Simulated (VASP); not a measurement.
# GdDy (P-6m2) in VASP: single point with LDA

Aim: the single point of GdDy with LDA.

Program: VASP 6.6.1. These are calculated values, not measurements. Logs are shortened: lines on timing, memory, paths and dates and some standing lists are left out, and cuts for length are marked.

### 1 The crystal as given

The structure is hexagonal, space group P-6m2 (No. 187). The conventional cell has a = 3.610 Å, b = 3.610 Å, c = 5.892 Å, α = 90.00°, β = 90.00°, γ = 120.00°. Around Gd (site symmetry -6m2) lie 6 Dy at 3.61 Å and 6 Gd at 3.61 Å. Dy (site symmetry -6m2) is surrounded by 6 Gd at 3.61 Å and 6 Dy at 3.61 Å.

The cell comes from a database or a generator and needn't be the stable form of this composition.

### 2 Single point, LDA, collinear spin, typed start

Input file INCAR:

```
PREC     = Accurate       # precision mode
ENCUT    = 520            # plane-wave cutoff, eV
EDIFF    = 1E-7           # SCF threshold, eV
ISMEAR   = -5             # smearing method
SIGMA    = 0.1            # smearing width, eV
LREAL    = False          # projectors in reciprocal space
LASPH    = True           # aspherical terms in the spheres
NELM     = 150            # most SCF steps
ALGO     = Normal         # electronic algorithm
ISIF     = 2              # what is computed and relaxed
LWAVE    = False          # write WAVECAR
LCHARG   = False          # write CHGCAR
ISPIN    = 2              # spin polarisation
MAGMOM   = 7 -5           # initial moments
LORBIT   = 11             # projections on sites
LMAXMIX  = 6              # l up to which the mixer works
GGA      = CA             # functional
NBANDS   = 30             # bands
```

Input file KPOINTS:

```
regular mesh
0
Gamma
  4 4 2
```

Input file POSCAR:

```
GdDy
1.0
    3.6101600000      0.0000000000      0.0000000000
   -1.8050800000      3.1264900000      0.0000000000
    0.0000000000      0.0000000000      5.8919200000
Gd Dy
1 1
Direct
    0.0000000000      0.0000000000      0.5000000000
    0.3333333333      0.6666666667      0.0000000000
```

Potentials or basis: VASP PAW PBE potentials, release 64 (Gd, Dy).

The run is started by

```
$ cat potpaw_PBE.64/Gd/POTCAR potpaw_PBE.64/Dy/POTCAR > POTCAR
$ mpirun -np 1 vasp_std > vasp.out
```

OUTCAR:

```text
PREC = Accurate
   ENCUT = 520
   EDIFF = 1E-7
   ISMEAR = -5
   LREAL = False
   LASPH = True
   NELM = 150
   ISIF = 2
   ISPIN = 2
   LORBIT = 11
   GGA = CA

 ion  position               nearest neighbor table
   1  0.000  0.000  0.500-
   2  0.333  0.667  0.000-

  LATTYP: Found a hexagonal cell.
 ALAT       =     3.6101600000
 C/A-ratio  =     1.6320384692

  Lattice vectors:

 A1 = (   3.6101600000,   0.0000000000,   0.0000000000)
 A2 = (  -1.8050800000,   3.1264900000,   0.0000000000)
 A3 = (   0.0000000000,   0.0000000000,   5.8919200000)

Analysis of symmetry for initial positions (statically):
=====================================================================
 Subroutine PRICEL returns:
 Original cell was already a primitive cell.

 Routine SETGRP: Setting up the symmetry group for a
 hexagonal supercell.

 Subroutine GETGRP returns: Found 12 space group operations
 (whereof 12 operations were pure point group operations)
 out of a pool of 24 trial point group operations.

The static configuration has the point symmetry D_3h.

Analysis of symmetry for dynamics (positions and initial velocities):
=====================================================================
 Subroutine PRICEL returns:
 Original cell was already a primitive cell.

 Routine SETGRP: Setting up the symmetry group for a
 hexagonal supercell.

 Subroutine GETGRP returns: Found 12 space group operations
 (whereof 12 operations were pure point group operations)
 out of a pool of 24 trial point group operations.

The dynamic configuration has the point symmetry D_3h.

Analysis of structural, dynamic, and magnetic symmetry:
=====================================================================
 Subroutine PRICEL returns:
 Original cell was already a primitive cell.

 Routine SETGRP: Setting up the symmetry group for a
 hexagonal supercell.

 Subroutine GETGRP returns: Found 12 space group operations
 (whereof 12 operations were pure point group operations)
 out of a pool of 24 trial point group operations.

The overall configuration has the point symmetry D_3h.

 Subroutine INISYM returns: Found 12 space group operations
[... 99 lines left out ...]
   IALGO  =     38    algorithm
   IMIX   =      4    mixing-type and parameters
     AMIX     =   0.40;   BMIX     =  1.00
     AMIX_MAG =   1.60;   BMIX_MAG =  1.00
  volume/ion in A,a.u.               =      33.25       224.39
  Fermi-wavevector in a.u.,A,eV,Ry     =   1.358488  2.567171 25.109424  1.845491
  Thomas-Fermi vector in A             =   2.485317
   LORBIT       =     11    0 simple, 1 ext, 2 COOP (PROOUT), +10 PAW based schemes
   GGA     = CA    functional components
   LHFCALC =     F    Hartree Fock is set to
   AEXX    =    0.0000 exact exchange contribution
   IVDW    =     0    specifies the selected vdW correction
   LEPSILON=     F    determine dielectric tensor
   LRPA    =     F    only Hartree local field effects (RPA)
 spin polarized calculation
 Fermi weights with tetrahedron method with Bloechl corrections
  energy-cutoff  :      520.00
  volume of cell :       66.50
 maximum number of plane-waves:      1822
 NGX is ok and might be reduce to    28
   NGX = 13   NGY = 13   NGZ = 21

 number of electron      37.9999999 magnetization       2.6886921

 Free energy of the ion-electron system (eV)
  ---------------------------------------------------
  ext. energy  EPLUGINS =         0.00000000
  ---------------------------------------------------
  free energy    TOTEN  =       -19.43224579 eV

  energy without entropy =      -19.43224579  energy(sigma->0) =      -19.43224579

 E-fermi :   2.5149     XC(G=0): -10.2139

 val. band max:        2.5382892516   @ k =   0.2500   0.2500   0.5000
 cond. band min:       2.5167015267   @ k =   0.2500   0.2500   0.0000
 fundamental gap:     -0.0215877249
 Fermi energy:         2.5148777142

 spin component 1

 k-point     1 :       0.0000    0.0000    0.0000
  band No.  band energies     occupation
      1     -42.3886      1.00000
      2     -42.2588      1.00000
      3     -19.9864      1.00000
      4     -19.6089      1.00000
      5     -19.6089      1.00000
      6     -18.8601      1.00000
[... 253 lines left out ...]
     29       5.2471      0.00000
     30       5.2936      0.00000
 Fermi energy:         2.5148777142

 spin component 2

 k-point     1 :       0.0000    0.0000    0.0000
  band No.  band energies     occupation
      1     -44.2442      1.00000
      2     -39.3759      1.00000
      3     -20.3816      1.00000
      4     -19.9927      1.00000
      5     -19.9927      1.00000
      6     -17.7000      1.00000
[... 253 lines left out ...]
     29       5.4202      0.00000
     30       5.5261      0.00000

------------------------ aborting loop because EDIFF is reached ----------------------------------------

  FORCE on cell =-STRESS in cart. coord.  units (eV):
  Direction    XX          YY          ZZ          XY          YZ          ZX
  --------------------------------------------------------------------------------------
  -------------------------------------------------------------------------------------
  Total       -1.4544995     -1.4544992     -2.5756090     -0.0000000     -0.0000000     -0.0000000
  in kB      -35.0415915    -35.0415854    -62.0512003     -0.0000000     -0.0000000     -0.0000000
  external PRESSURE =     -44.0447924 kB  Pullay stress =       0.0000000 kB

 VOLUME and BASIS-vectors are now :
 -----------------------------------------------------------------------------
  energy-cutoff  :      520.00
  volume of cell :       66.50
      direct lattice vectors                 reciprocal lattice vectors
     3.610160000  0.000000000  0.000000000     0.276996033  0.159923748  0.000000000
    -1.805080000  3.126490000  0.000000000     0.000000000  0.319847497  0.000000000
     0.000000000  0.000000000  5.891920000     0.000000000  0.000000000  0.169723961

 POSITION                                       TOTAL-FORCE (eV/Angst)
 -----------------------------------------------------------------------------------
      0.00000      0.00000      2.94596        -0.000000      0.000000      0.000000
     -0.00000      2.08433      0.00000         0.000000     -0.000000      0.000000
 -----------------------------------------------------------------------------------
    total drift:                                0.000000      0.000000     -0.000000

  FREE ENERGIE OF THE ION-ELECTRON SYSTEM (eV)
  ---------------------------------------------------
  free  energy   TOTEN  =       -19.4322457910 eV

  energy  without entropy=      -19.4322457910  energy(sigma->0) =      -19.43224579

 total charge

# of ion       s       p       d       f       tot
--------------------------------------------------
    1        2.072   5.528   0.549   7.054  15.203
    2        2.160   5.763   0.498   9.303  17.725
--------------------------------------------------
tot          4.232  11.291   1.047  16.358  32.928

 magnetization (x)

# of ion       s       p       d       f       tot
--------------------------------------------------
    1        0.008  -0.041   0.182   6.725   6.874
    2       -0.015   0.057  -0.064  -4.538  -4.560
--------------------------------------------------
tot         -0.007   0.016   0.118   2.187   2.314
```

stdout:

```text
POSCAR found type information on POSCAR GdDy
 POSCAR found :  2 types and       2 ions
 scaLAPACK will be used
 -----------------------------------------------------------------------------
[... 24 lines left out ...]
|     Tetrahedron method does not include variations of the Fermi             |
|     occupations, so forces and stress will be inaccurate. We suggest        |
|     using a different smearing scheme ISMEAR = 1 or 2 for metals in         |
|     relaxations.                                                            |
|                                                                             |
 -----------------------------------------------------------------------------
```

Wall time 5.7 min (1 thread of AMD EPYC 7R43 (Zen 3), shared host); peak memory 0.16 GiB.

Results:

| Property | Result |
| --- | --- |
| Free energy | -19.4322 eV |
| Pressure | -4.4 GPa |
| Band gap on the k mesh | none (metal or under the smearing width) |
| Net moment | 2.69 μB per cell |
| Site moments | Gd +6.87; Dy -4.56 μB |
| Valence electrons inside the program's atomic spheres | Gd 15.20; Dy 17.73 |

Caveat: the k mesh is coarse (spacing up to 0.53 Å⁻¹), so the values aren't converged; the magnetic or orbital state may not be the lowest; the PAW data sets were made with another functional, which shifts forces and pressure a little; spin-orbit coupling is left out, which moves the levels of the heavy elements; without U or exact exchange the f levels are misplaced, which can shift volumes; tetrahedron occupations give inexact forces and stress in metals. The state reached can hang on the start; a lower one may exist.
